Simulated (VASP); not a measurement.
# Sr2CdPt2 (Immm) in VASP: single point with r2SCAN

Aim: the single point of Sr2CdPt2 with r2SCAN.

Program: VASP 6.6.1. These are calculated values, not measurements. Logs are shortened: lines on timing, memory, paths and dates and some standing lists are left out, and cuts for length are marked.

**1. The cell of the first run**

The structure is orthorhombic, space group Immm (No. 71). The conventional cell has a = 4.535 Å, b = 5.977 Å, c = 9.189 Å, α = 90.00°, β = 90.00°, γ = 90.00°. Sr (site symmetry mm2) has 6 Pt at 3.20 to 3.22 Å and 4 Cd at 3.51 to 3.57 Å and 5 Sr at 3.68 to 3.86 Å within 4.2 Å. Within 3.7 Å of Cd (site symmetry mmm) lie 4 Pt at 2.79 Å and 8 Sr at 3.51 to 3.57 Å. Within 3.6 Å of Pt (site symmetry m2m) lie 2 Pt at 2.72 to 3.26 Å and 2 Cd at 2.79 Å and 6 Sr at 3.20 to 3.22 Å.

**2. Single point, r2SCAN**

POSCAR reads:

```
Sr2CdPt2
1.0
   -2.2673989590      2.9884617053      4.5943992307
    2.2673989590     -2.9884617053      4.5943992307
    2.2673989590      2.9884617053     -4.5943992307
Sr Cd Pt
2 1 2
Direct
    0.7002698081      0.2002698081      0.5000000000
    0.2997301919      0.7997301919      0.5000000000
    0.0000000000      0.0000000000      0.0000000000
    0.7274238593      0.5000000000      0.2274238593
    0.2725761407      0.5000000000      0.7725761407
```

INCAR.step1 reads:

```
SYSTEM = Sr2CdPt2
PREC = Accurate
ENCUT = 520
ISMEAR = -1
SIGMA = 0.1
LREAL = .False.
LASPH = .True.
NELM = 80
NBANDS = 34
GGA = PE
ALGO = Normal
EDIFF = 1E-4
LWAVE = .True.
LCHARG = .False.
```

INCAR.step2 reads:

```
SYSTEM = Sr2CdPt2
PREC = Accurate
ENCUT = 520
EDIFF = 1E-7
ISMEAR = -1
SIGMA = 0.1
LREAL = .False.
LASPH = .True.
NELM = 80
ALGO = Normal
ISIF = 2
LWAVE = .False.
LCHARG = .True.
METAGGA = R2SCAN
LMIXTAU = .True.
LELF = .True.
LVHAR = .True.
NBANDS = 34
ISTART = 1
```

KPOINTS reads:

```
Automatic mesh
0
Gamma
  6 6 6
  0 0 0
```

Potentials or basis: VASP PAW PBE potentials, release 64 (Sr_sv, Cd, Pt).

Command:

```
> cat potpaw_PBE.64/Sr_sv/POTCAR potpaw_PBE.64/Cd/POTCAR potpaw_PBE.64/Pt/POTCAR > POTCAR
> cp INCAR.step1 INCAR
> mpirun -np 1 vasp_std > vasp.out
> cp INCAR.step2 INCAR
> mpirun -np 1 vasp_std > vasp.out
```

OUTCAR:

```text
SYSTEM = Sr2CdPt2
   PREC = Accurate
   ENCUT = 520
   EDIFF = 1E-7
   ISMEAR = -1
   LREAL = .False.
   LASPH = .True.
   NELM = 80
   ISIF = 2
   METAGGA = R2SCAN
   ISTART = 1

 ion  position               nearest neighbor table
   1  0.700  0.200  0.500-   4 3.20   5 3.20   4 3.22   4 3.22   5 3.22   5 3.22   3 3.51   3 3.51
                             3 3.57   3 3.57   2 3.68   2 3.86   2 3.86   2 3.86   2 3.86
   2  0.300  0.800  0.500-   5 3.20   4 3.20   5 3.22   5 3.22   4 3.22   4 3.22   3 3.51   3 3.51
                             3 3.57   3 3.57   1 3.68   1 3.86   1 3.86   1 3.86   1 3.86
   3  0.000  0.000  0.000-   5 2.79   4 2.79   5 2.79   4 2.79   2 3.51   1 3.51   1 3.51   2 3.51
                             1 3.57   1 3.57   2 3.57   2 3.57
   4  0.727  0.500  0.227-   5 2.72   3 2.79   3 2.79   1 3.20   2 3.20   1 3.22   1 3.22   2 3.22
                             2 3.22   5 3.26
   5  0.273  0.500  0.773-   4 2.72   3 2.79   3 2.79   2 3.20   1 3.20   2 3.22   2 3.22   1 3.22
                             1 3.22   4 3.26

  LATTYP: Found a body centered orthorhombic cell.
 ALAT       =     4.5347979180
 B/A-ratio  =     1.3180131769
 C/A-ratio  =     2.0262862045

  Lattice vectors:

 A1 = (  -2.2673989590,   2.9884617053,   4.5943992307)
 A2 = (   2.2673989590,  -2.9884617053,   4.5943992307)
 A3 = (   2.2673989590,   2.9884617053,  -4.5943992307)

Analysis of symmetry for initial positions (statically):
=====================================================================
 Subroutine PRICEL returns:
 Original cell was already a primitive cell.

 Routine SETGRP: Setting up the symmetry group for a
 body centered orthorhombic supercell.

 Subroutine GETGRP returns: Found  8 space group operations
 (whereof  8 operations were pure point group operations)
 out of a pool of  8 trial point group operations.

The static configuration has the point symmetry D_2h.

Analysis of symmetry for dynamics (positions and initial velocities):
=====================================================================
 Subroutine PRICEL returns:
 Original cell was already a primitive cell.

 Routine SETGRP: Setting up the symmetry group for a
 body centered orthorhombic supercell.

 Subroutine GETGRP returns: Found  8 space group operations
 (whereof  8 operations were pure point group operations)
 out of a pool of  8 trial point group operations.

The dynamic configuration has the point symmetry D_2h.

 Subroutine INISYM returns: Found  8 space group operations
 (whereof  8 operations are pure point group operations),
 and found     1 'primitive' translations

----------------------------------------------------------------------------------------

                                     Primitive cell

  volume of cell :     124.5272

  direct lattice vectors                    reciprocal lattice vectors
    -2.267398959  2.988461705  4.594399231     0.000000000  0.167310158  0.108828157
     2.267398959 -2.988461705  4.594399231     0.220516993  0.000000000  0.108828157
     2.267398959  2.988461705 -4.594399231     0.220516993  0.167310158  0.000000000

  length of vectors
     5.931315680  5.931315680  5.931315680     0.199590222  0.245909154  0.276803961

  position of ions in fractional coordinates (direct lattice)
     0.700269808  0.200269808  0.500000000
     0.299730192  0.799730192  0.500000000
     0.000000000  0.000000000  0.000000000
     0.727423859  0.500000000  0.227423859
     0.272576141  0.500000000  0.772576141

  ion indices of the primitive-cell ions
   primitive index   ion index
                 1           1
                 2           2
                 3           3
                 4           4
                 5           5

----------------------------------------------------------------------------------------

 KPOINTS: Automatic mesh

Automatic generation of k-mesh.
 Grid dimensions read from file:
 generate k-points for:    6    6    6

 Generating k-lattice:

  Cartesian coordinates                     Fractional coordinates (reciprocal lattice)
     0.000000000  0.027885026  0.018138026     0.166666667  0.000000000  0.000000000
     0.036752832  0.000000000  0.018138026     0.000000000  0.166666667 -0.000000000
     0.036752832  0.027885026  0.000000000     0.000000000 -0.000000000  0.166666667

  Length of vectors
     0.033265037  0.040984859  0.046133994

  Shift w.r.t. Gamma in fractional coordinates (k-lattice)
     0.000000000  0.000000000  0.000000000

 Subroutine IBZKPT returns following result:
 ===========================================

 Found     46 irreducible k-points:

 Following reciprocal coordinates:
            Coordinates               Weight
  0.000000  0.000000  0.000000      1.000000
  0.166667  0.000000 -0.000000      4.000000
  0.333333  0.000000  0.000000      4.000000
  0.500000  0.000000 -0.000000      2.000000
  0.000000  0.166667 -0.000000      4.000000
  0.166667  0.166667 -0.000000      8.000000
[... 16 lines left out ...]
 -0.166667  0.166667  0.166667      2.000000
  0.166667  0.333333  0.166667      4.000000
 [... further k-points ...]
   k-points           NKPTS =     46   k-points in BZ     NKDIM =     46   number of bands    NBANDS=     34
   number of dos      NEDOS =    301   number of ions     NIONS =      5
   total plane-waves  NPLWV = 110592
   dimension x,y,z NGX =    48 NGY =   48 NGZ =   48
   dimension x,y,z NGXF=    96 NGYF=   96 NGZF=   96
   ions per type =               2   1   2
   NGX,Y,Z   is equivalent  to a cutoff of  13.45, 13.45, 13.45 a.u.
   NGXF,Y,Z  is equivalent  to a cutoff of  26.91, 26.91, 26.91 a.u.
 SYSTEM =  Sr2CdPt2
   PREC   = accura    normal or accurate (medium, high low for compatibility)
   ISTART =      1    job   : 0-new  1-cont  2-samecut
   ICHARG =      0    charge: 1-file 2-atom 10-const
   ISPIN  =      1    spin polarized calculation?
   LNONCOLLINEAR =      F non collinear calculations
   LSORBIT =      F    spin-orbit coupling
   LASPH  =      T    aspherical Exc in radial PAW
   ENCUT  =  520.0 eV  38.22 Ry    6.18 a.u.  11.03 11.03 11.03*2*pi/ulx,y,z
   NELM   =     80;   NELMIN=  2; NELMDL=  0     # of ELM steps
   EDIFF  = 0.1E-06   stopping-criterion for ELM
   LREAL  =      F    real-space projection
   EDIFFG = 0.1E-05   stopping-criterion for IOM
   NSW    =      0    number of steps for IOM
   IBRION =     -1    ionic relax: 0-MD 1-quasi-New 2-CG
   NFREE  =      0    steps in history (QN), initial steepest desc. (CG)
   ISIF   =      2    stress and relaxation
   ISYM   =      2    0-nonsym 1-usesym 2-fastsym
   POTIM  = 0.5000    time-step for ionic-motion
   TEBEG  =    0.0;   TEEND  =   0.0 temperature during run
   PSTRESS=    0.0 pullay stress
   NELECT =      52.0000    total number of electrons
   NUPDOWN=      -1.0000    fix difference up-down
   EMIN   =  10.00;   EMAX   =-10.00  energy-range for DOS
   EFERMI =   0.00;   METHOD = LEGACY
   ISMEAR =    -1;   SIGMA  =   0.10  broadening in eV -4-tet -1-fermi 0-gaus
   EFERMI_NEDOS =   21; number of points for ismear=-14 and -15
   IALGO  =     38    algorithm
   IMIX   =      4    mixing-type and parameters
     AMIX     =   0.40;   BMIX     =  1.00
     AMIX_MAG =   1.60;   BMIX_MAG =  1.00
  volume/ion in A,a.u.               =      24.91       168.07
  Fermi-wavevector in a.u.,A,eV,Ry     =   1.223642  2.312349 20.372011  1.497301
  Thomas-Fermi vector in A             =   2.358746
   LORBIT       =      0    0 simple, 1 ext, 2 COOP (PROOUT), +10 PAW based schemes
   METAGGA = R2SCAN    functional components
   LHFCALC =     F    Hartree Fock is set to
   AEXX    =    0.0000 exact exchange contribution
   IVDW    =     0    specifies the selected vdW correction
   LEPSILON=     F    determine dielectric tensor
   LRPA    =     F    only Hartree local field effects (RPA)
 non-spin polarized calculation
  energy-cutoff  :      520.00
  volume of cell :      124.53
 maximum number of plane-waves:      3376
 NGX is ok and might be reduce to    48
   NGX = 23   NGY = 23   NGZ = 23

 number of electron      52.0000003 magnetization

 Free energy of the ion-electron system (eV)
  ---------------------------------------------------
  ext. energy  EPLUGINS =         0.00000000
  ---------------------------------------------------
  free energy    TOTEN  =      -157.40517571 eV

  energy without entropy =     -157.34643987  energy(sigma->0) =     -157.37580779

 E-fermi :   4.7050     XC(G=0): -10.8954

 val. band max:        4.6680578495   @ k =  -0.1667  -0.1667   0.1667
 cond. band min:       4.7173028034   @ k =   0.3333   0.3333  -0.0000
 fundamental gap:      0.0492449538
 Fermi energy:         4.7049702389

 k-point     1 :       0.0000    0.0000    0.0000
  band No.  band energies     occupation
      1     -32.1289      2.00000
      2     -32.0744      2.00000
      3     -13.7859      2.00000
      4     -13.6109      2.00000
      5     -13.6052      2.00000
      6     -13.4952      2.00000
[... 26 lines left out ...]
     33       9.6105      0.00000
     34      10.1614      0.00000

 k-point     2 :       0.1667    0.0000   -0.0000
  band No.  band energies     occupation
      1     -32.1255      2.00000
      2     -32.0776      2.00000
      3     -13.7712      2.00000
      4     -13.6244      2.00000
      5     -13.5959      2.00000
      6     -13.5108      2.00000
[... 26 lines left out ...]
     33       9.5523      0.00000
     34       9.5703      0.00000

 k-point     3 :       0.3333    0.0000    0.0000
  band No.  band energies     occupation
      1     -32.1167      2.00000
      2     -32.0860      2.00000
      3     -13.7327      2.00000
      4     -13.6521      2.00000
      5     -13.5712      2.00000
      6     -13.5529      2.00000
[... 26 lines left out ...]
     33       9.0974      0.00000
     34       9.3126      0.00000

 k-point     4 :       0.5000    0.0000   -0.0000
  band No.  band energies     occupation
      1     -32.1094      2.00000
      2     -32.0931      2.00000
      3     -13.6875      2.00000
      4     -13.6864      2.00000
      5     -13.5794      2.00000
      6     -13.5470      2.00000
[... 26 lines left out ...]
     33       9.1830      0.00000
     34       9.9149      0.00000

 k-point     5 :       0.0000    0.1667   -0.0000
  band No.  band energies     occupation
      1     -32.1248      2.00000
      2     -32.0771      2.00000
      3     -13.7678      2.00000
      4     -13.6196      2.00000
      5     -13.6114      2.00000
      6     -13.5130      2.00000
[... 621 lines left out ...]
 k-point    22 :       0.3333    0.1667    0.1667
  band No.  band energies     occupation
      1     -32.1073      2.00000
      2     -32.0915      2.00000
      3     -13.7553      2.00000
      4     -13.7509      2.00000
      5     -13.6242      2.00000
      6     -13.4828      2.00000
[... 26 lines left out ...]
     33       9.6617      0.00000
     34       9.8584      0.00000

 k-point    23 :      -0.1667    0.1667    0.1667
  band No.  band energies     occupation
      1     -32.1172      2.00000
      2     -32.0821      2.00000
      3     -13.7070      2.00000
      4     -13.6428      2.00000
      5     -13.6163      2.00000
      6     -13.5712      2.00000
[... 26 lines left out ...]
     33      10.3597      0.00000
     34      10.5431      0.00000

 k-point    24 :       0.1667    0.3333    0.1667
  band No.  band energies     occupation
      1     -32.1067      2.00000
      2     -32.0910      2.00000
      3     -13.7631      2.00000
      4     -13.7515      2.00000
      5     -13.6210      2.00000
      6     -13.4968      2.00000
[... 26 lines left out ...]
     33       9.4796      0.00000
     34      10.0787      0.00000

 [... further k-points ...]
[... 5 lines left out ...]
  --------------------------------------------------------------------------------------
  -------------------------------------------------------------------------------------
  Total        0.3443863      0.2231752      0.1799102      0.0000000      0.0000000      0.0000000
  in kB        4.4309011      2.8713892      2.3147393      0.0000000      0.0000000      0.0000000
  external PRESSURE =       3.2056766 kB  Pullay stress =       0.0000000 kB

 VOLUME and BASIS-vectors are now :
 -----------------------------------------------------------------------------
  energy-cutoff  :      520.00
  volume of cell :      124.53
      direct lattice vectors                 reciprocal lattice vectors
    -2.267398959  2.988461705  4.594399231     0.000000000  0.167310158  0.108828157
     2.267398959 -2.988461705  4.594399231     0.220516993  0.000000000  0.108828157
     2.267398959  2.988461705 -4.594399231     0.220516993  0.167310158  0.000000000

 POSITION                                       TOTAL-FORCE (eV/Angst)
 -----------------------------------------------------------------------------------
      0.00000      2.98846      1.84024         0.000000      0.000000      0.002611
      2.26740     -0.00000      2.75416         0.000000     -0.000000     -0.002611
      0.00000      0.00000      0.00000        -0.000000     -0.000000      0.000000
      0.00000      1.35929      4.59440        -0.000000     -0.029249      0.000000
      2.26740      1.62917      0.00000         0.000000      0.029249      0.000000
 -----------------------------------------------------------------------------------
    total drift:                               -0.000000      0.000000     -0.000000

  FREE ENERGIE OF THE ION-ELECTRON SYSTEM (eV)
  ---------------------------------------------------
  free  energy   TOTEN  =      -157.4051757082 eV

  energy  without entropy=     -157.3464398676  energy(sigma->0) =     -157.37580779
```

Wall time 20 min (1 thread of AMD EPYC 7R43 (Zen 3), shared host); peak memory 0.45 GiB.

What came out:

* Free energy: -157.4052 eV
* Pressure: 0.3 GPa
* Largest force: 0.029 eV/Å
* Band gap on the k mesh: zero (bands 26 and 27 overlap by 1.46 eV)

Forces in eV/Å, atoms in the order of the input:
```
Sr   0.000  0.000  0.003
Sr   0.000  0.000 -0.003
Cd   0.000  0.000  0.000
Pt   0.000 -0.029  0.000
Pt   0.000  0.029  0.000
```

Caveat: the PAW data sets were made with another functional, which shifts forces and pressure a little; spin-orbit coupling is left out, which moves the levels of the heavy elements.
